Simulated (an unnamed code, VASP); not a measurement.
# Cross-check of ZrO2 between VASP and the unnamed code

One calculation is typed for both programs; each brings its own data sets. How far apart do they land? The structure shown is the end of the unnamed-code relaxation below.

Program: the unnamed code. Level of theory: plane waves, with VASP 6.6.1 beside it; PBEsol. Results are calculated unless marked as measured.

## 1. Starting point

It takes space group Pca2_1 (No. 29, orthorhombic). Conventional cell: a = 5.246 Å, b = 5.037 Å, c = 5.121 Å, α = 90.00°, β = 90.00°, γ = 90.00°. Nearest to Zr lie 7 O at 2.03 to 2.25 Å. O has 3 Zr at 2.03 to 2.16 Å nearest. Nearest to O lie 4 Zr at 2.13 to 2.25 Å. Farther neighbours and most contacts between anions are not listed.

## 2. The unnamed code: relaxation, PBEsol

The unnamed code runs on its PAW soft_1 files.

This run makes the geometry at which the two programs are then compared.

Input file input.yaml:

```yaml
crystal:
  lattice:
    - [5.2435572525, 0.0, 0.0]
    - [0.0, 5.0375954475, 0.0]
    - [0.0, 0.0, 5.1212151]
  atoms:
    - { symbol: Zr, position: [0.9687236, 0.7328301, 0.7526781] }
    - { symbol: Zr, position: [0.0312764, 0.2671699, 0.2526781] }
    - { symbol: Zr, position: [0.4687236, 0.2671699, 0.7526781] }
    - { symbol: Zr, position: [0.5312764, 0.7328301, 0.2526781] }
    - { symbol: O, position: [0.6328833, 0.9300573, 0.8914035] }
    - { symbol: O, position: [0.3671167, 0.0699427, 0.3914035] }
    - { symbol: O, position: [0.1328833, 0.0699427, 0.8914035] }
    - { symbol: O, position: [0.8671167, 0.9300573, 0.3914035] }
    - { symbol: O, position: [0.7681275, 0.4618931, 0.9999184] }
    - { symbol: O, position: [0.2318725, 0.5381069, 0.4999184] }
    - { symbol: O, position: [0.2681275, 0.5381069, 0.9999184] }
    - { symbol: O, position: [0.7318725, 0.4618931, 0.4999184] }
kpoints:
  mp_grid: { grid: [5, 6, 6] }
scf:
  occupations: { method: fermi_dirac, width: 0.02 }
hamiltonian:
  xc: pbesol
  pseudopotentials: { kind: paw, paw: { folder: soft_1 }, xc_functional: pbe }
basis:
  ecutwfc: 600
output:
  forces: true
  stress: true
relax:
  f_tol: 0.005
  max_steps: 70
  cell: { stress_tol: 0.02, p_target: 0, fix: [c, alpha, beta, gamma] }
```

Launch:

```bash
dft run input.yaml --threads 4 --pin off --max-ram 10240MiB --backend cpu --events-out ev --progress --plain --runs-dir out
```

Numbers of over 12 decimals in the logs are rounded to 6 here.

The program printed:

```text
Engine: dft, aarch64-unknown-linux-gnu
Pseudopotentials: kind: paw
Pseudopotential: Zr, paw, valence charge 12, recommended cutoff 420 eV (normal), soft_1/Zr.paw
Pseudopotential: O, paw, valence charge 6, recommended cutoff 420 eV (normal), soft_1/O.paw
Functional definition: PBEsol
  exchange = pbesol_x
  correlation = pbesol_c
Crystal: 12 atoms, lattice volume = 135.276 Å³
Basis set: ecut = 600 eV, 4517 PW (Γ), exchange–correlation on 90×90×90 points (8 copies of the dense FFT grid, shifted against one another)
Bands: 60, of which v1, the nominal top of the filled ones, is band 48 counted from 1 (47 counted from 0)
Symmetry: 4 space group operations
Space group: Pca21 (ITA 29), of the structure as read, at distance tolerance 5.1e-5 Å
k-points: 48 of 180 (time reversal used)
Non-local potential: Zr, projectors of the file, l = 0: 3, l = 1: 2, l = 2: 2, l = 3: 1
Non-local potential: O, projectors of the file, l = 0: 2, l = 1: 2, l = 2: 1
PAW form: soft (Blöchl's): semilocal exchange-correlation on the pseudo side does not see the compensation charge
PAW frozen core: Zr, regenerated for the run's functional, and the local potential with it (the file was generated under x = pbe(κ = 0.804, μ = 0.219515), c = pbe(β = 0.066725))
PAW frozen core: O, regenerated for the run's functional, and the local potential with it (the file was generated under x = pbe(κ = 0.804, μ = 0.219515), c = pbe(β = 0.066725))
PAW one-centre angular grid: Zr, 590 points (default); XC on 64 Gauss nodes
PAW one-centre angular grid: O, 110 points (default); XC on 64 Gauss nodes
Initial density: superposition of atomic densities (chi_scale 0.1, normalization cell, long waves kept (reshape's long-wave potential 0.01 eV rms))
Initial wavefunctions: pseudopotential atomic-orbital guess
Functional: x = pbesol(κ = 0.804, μ = 0.123457), c = pbesol(β = 0.046)
SCF iter   1: F=—  HF=-21023.246900 eV  |F-HF|=—  |Δ(HF+E_count)|=         —  Δρ=5.24e-2  dr2=3.06e0  ethr=3.10e-3  ⟨swp⟩=6.0  Hψ=10717  notcnv=0  defer=1
preconditioner: auto → Resta (q_TF=auto, 2.577 Å⁻¹)  ε∞=4.2  [insulator: Δε(μ)=3.746 eV  Ē_g=16.733 eV  σ=0.020 eV  W_gap=1.00  n_scr=32 (ndim 8)  ℏωp=29.9 eV  f_vac=0.000  D(μ)=0.00/eV (n_scr^D=0)  ε∞_Penn≈4.2]
SCF iter   2: F=—  HF=-21023.081010 eV  |F-HF|=—  |Δ(HF+E_count)|=   1.66e-1  Δρ=3.10e-2  dr2=9.61e-1  ethr=3.10e-3  ⟨swp⟩=2.0  Hψ=3624  notcnv=0  defer=264
SCF iter   3: F=—  HF=-21023.067975 eV  |F-HF|=—  |Δ(HF+E_count)|=   1.30e-2  Δρ=1.39e-2  dr2=2.66e-1  ethr=1.00e-3  ⟨swp⟩=2.0  Hψ=4061  notcnv=0  defer=264
SCF iter   4: F=—  HF=-21023.016998 eV  |F-HF|=—  |Δ(HF+E_count)|=   5.10e-2  Δρ=2.93e-3  dr2=9.04e-3  ethr=2.77e-4  ⟨swp⟩=2.0  Hψ=4588  notcnv=0  defer=266
SCF iter   5: F=—  HF=-21023.022403 eV  |F-HF|=—  |Δ(HF+E_count)|=   5.41e-3  Δρ=7.91e-4  dr2=6.81e-4  ethr=9.41e-6  ⟨swp⟩=2.0  Hψ=4178  notcnv=0  defer=266
SCF iter   6: F=—  HF=-21023.022589 eV  |F-HF|=—  |Δ(HF+E_count)|=   1.86e-4  Δρ=6.15e-4  dr2=4.15e-4  ethr=7.09e-7  ⟨swp⟩=2.0  Hψ=4182  notcnv=0  defer=266
SCF iter   7: F=—  HF=-21023.022535 eV  |F-HF|=—  |Δ(HF+E_count)|=   5.42e-5  Δρ=8.21e-5  dr2=8.17e-6  ethr=4.32e-7  ⟨swp⟩=2.0  Hψ=3802  notcnv=0  defer=266
SCF iter   8: F=—  HF=-21023.022428 eV  |F-HF|=—  |Δ(HF+E_count)|=   1.07e-4  Δρ=1.44e-5  dr2=2.62e-7  ethr=8.51e-9  ⟨swp⟩=2.0  Hψ=4321  notcnv=0  defer=266
SCF iter   9: F=-21023.022428 eV  HF=-21023.022428 eV  |F-HF|=2.58e-9  |Δ(HF+E_count)|=   2.83e-7  Δρ=2.43e-6  dr2=7.46e-9  ethr=1.04e-10  ⟨swp⟩=4.3  Hψ=10000  notcnv=0
SCF 1 converged in 9 iterations: F = -21023.022428 eV  dr2 = 7.46e-9
  greatest PAW one-centre occupation: 0.996 electrons in one spin orbital (limit 2), on the Zr atom at site 3 (counted from 0), in its partial waves of l = 0
relax step   1: F+E_penalty+E_count = -21023.02242797 eV  Δ(F+E_penalty+E_count) = +0.000e0 eV  max|allowed force component| = 3.661e-2 eV/Å  Δτ_max = 0.0000 Å  P = -1.080 GPa  Ω = 135.276 Å³  fix = [c, alpha, beta, gamma]  reactions: c -3.279 GPa  (9 SCF iters, dr2 threshold 1.00e-7 eV, accepted)
[...]
relax step   4: F+E_penalty+E_count = -21023.02282781 eV  Δ(F+E_penalty+E_count) = +1.121e-4 eV  max|allowed force component| = 2.720e-2 eV/Å  Δτ_max = 0.0147 Å  P = -1.057 GPa  Ω = 135.378 Å³  energy of the carried Pulay correction = -8.685e-6 eV  fix = [c, alpha, beta, gamma]  (8 SCF iters, dr2 threshold 1.57e-8 eV, rejected (line search))
[...]
relax step   5: F+E_penalty+E_count = -21023.02316045 eV  Δ(F+E_penalty+E_count) = -2.206e-4 eV  max|allowed force component| = 2.375e-2 eV/Å  Δτ_max = 0.0073 Å  P = -1.027 GPa  Ω = 135.321 Å³  energy of the carried Pulay correction = -3.802e-6 eV  fix = [c, alpha, beta, gamma]  reactions: c -3.116 GPa  (9 SCF iters, accepted)
[...]
relax step   6: F+E_penalty+E_count = -21023.02323402 eV  Δ(F+E_penalty+E_count) = -7.357e-5 eV  max|allowed force component| = 1.051e-3 eV/Å  Δτ_max = 0.0014 Å  P = -1.040 GPa  Ω = 135.328 Å³  energy of the carried Pulay correction = -4.398e-6 eV  fix = [c, alpha, beta, gamma]  reactions: c -3.119 GPa  (5 SCF iters, dr2 threshold 3.52e-8 eV, accepted)
[...]
relax step   7: F+E_penalty+E_count = -21023.02323853 eV  Δ(F+E_penalty+E_count) = -4.505e-6 eV  max|allowed force component| = 1.042e-3 eV/Å  Δτ_max = 0.0000 Å  P = -1.040 GPa  Ω = 135.328 Å³  fix = [c, alpha, beta, gamma]  reactions: c -3.119 GPa  stress off target by 6.60e-3 GPa on what of the cell is left free  SCF on the basis re-selected at this cell (its energy is not comparable with the rows above)  (5 SCF iters)
basis re-selected at this cell: Δ(F+E_penalty+E_count) = -4.505e-6 eV, ΔP = -0.000 GPa vs the last step (what re-selecting the basis moved, of the pressure what is left beyond the Pulay correction that the steps carried, after the strain that the cell walked since its last selection, with what the two solves' SCF thresholds leave and, on support functions, any second-order correction that the steps lacked; it is no m [...]
SCF converged after 5 iterations
Free energy (F): -21023.023239 eV
Harris-Foulkes:  -21023.023239 eV  (|F-HF|=9.46e-11)
Internal energy: -21023.023239 eV  (E = F + TS)
E sigma→0 (E₀):  -21023.023239 eV
Fermi energy:    12.978083 eV
--- Per-component energies (eV) ---
  E_band       = -310.121203
  E_kinetic    = 2616.840278
  E_local      = -4608.903414  (includes V_loc(G=0)·N_el)
  E_nonlocal   = 715.427208
  E_hartree    = 1577.794064
  E_xc         = -1187.224811
  E_vxc        = -1464.528753  (∫ρ·V_xc dr)
  E_paw        = -12892.246068  (= ΣΔE_a)
  E_vpaw       = -724.546038  (= ΣTr[D̂ρ^β])
  E_aug_tail   = 0.001527  (compensation charges beyond the density's cutoff)
  E_ewald      = -7245.657211
  E_core_change = 0.945187  (= ΣΔE_core)
  E_smearing   = -0.000000  (= −TS)
  E_closure    = 0.000000  (closes the sum)
  Σ components = -21023.023239   (vs F -21023.023239, Δ=0.00e0)
--- Forces (eV/Å), atoms counted from 1 ---
  atom   1  Zr    -0.00103257     0.00095434     0.00104240
  atom   2  Zr     0.00103257    -0.00095434     0.00104240
  atom   3  Zr    -0.00103257    -0.00095434     0.00104240
  atom   4  Zr     0.00103257     0.00095434     0.00104240
  atom   5  O      0.00046909     0.00089182    -0.00066275
  atom   6  O     -0.00046909    -0.00089182    -0.00066275
  atom   7  O      0.00046909    -0.00089182    -0.00066275
  atom   8  O     -0.00046909     0.00089182    -0.00066275
  atom   9  O      0.00014232     0.00017369    -0.00037960
  atom  10  O     -0.00014232    -0.00017369    -0.00037960
  atom  11  O      0.00014232    -0.00017369    -0.00037960
  atom  12  O     -0.00014232     0.00017369    -0.00037960
  max |Σ_I F_I| component: 1.91e-7 eV/Å
--- Stress (GPa, compression-positive) ---
       -0.006604       0.000000       0.000000
        0.000000       0.005072       0.000000
        0.000000       0.000000      -3.118924
  P = ⅓ Tr σ = -1.0402 GPa (-10.402 kbar)
--- Relaxed structure (6 steps of the walk, 5 accepted, 1 SCFs on fresh bases) ---
  F+E_penalty+E_count = -21023.02323853 eV   max|allowed force component| = 1.042e-3 eV/Å   (the final SCF, on the basis selected at the relaxed cell)
  cell:  # Å, volume = 135.3277 Å³
    - [5.246280, 0.0, 0.0]
    - [0.0, 5.036888, 0.0]
    - [0.0, 0.0, 5.1212151]
  atoms:
    - { symbol: Zr, position: [0.968665, 0.732825, 0.751742] }
    - { symbol: Zr, position: [0.031335, 0.267175, 0.251742] }
    - { symbol: Zr, position: [0.468665, 0.267175, 0.751742] }
    - { symbol: Zr, position: [0.531335, 0.732825, 0.251742] }
    - { symbol: O, position: [0.634098, 0.931488, 0.893190] }
    - { symbol: O, position: [0.365902, 0.068512, 0.393190] }
    - { symbol: O, position: [0.134098, 0.068512, 0.893190] }
    - { symbol: O, position: [0.865902, 0.931488, 0.393190] }
    - { symbol: O, position: [0.768687, 0.462094, 0.999069] }
    - { symbol: O, position: [0.231313, 0.537906, 0.499069] }
    - { symbol: O, position: [0.268687, 0.537906, 0.999069] }
    - { symbol: O, position: [0.731313, 0.462094, 0.499069] }
```

Together with a second run for the bands (not shown), it took 2.4 min on 4 threads of Arm Neoverse V1, shared host.

Reading the cycles: dr2 is the Hartree energy of the density residual (eV), the measure of convergence; HF is the Harris–Foulkes estimate of the energy, which meets the free energy F at convergence.

(Continued in part 2 of 3.)

[Lines on the potential files, build, host, timing and source positions are cut from VASP's logs without a mark.]

[Logs are printed without paths, hosts, clocks, repeated set-up lines and the standing remarks that a program may print on its own settings, such as how far it seeks lower states.]

[Hosts, paths, dates, database ids (printed as entryN), source tags and the programs' standing remarks are cut or masked in the printed files.]

[VASP runs that did not converge can be left out without a line of their own.]
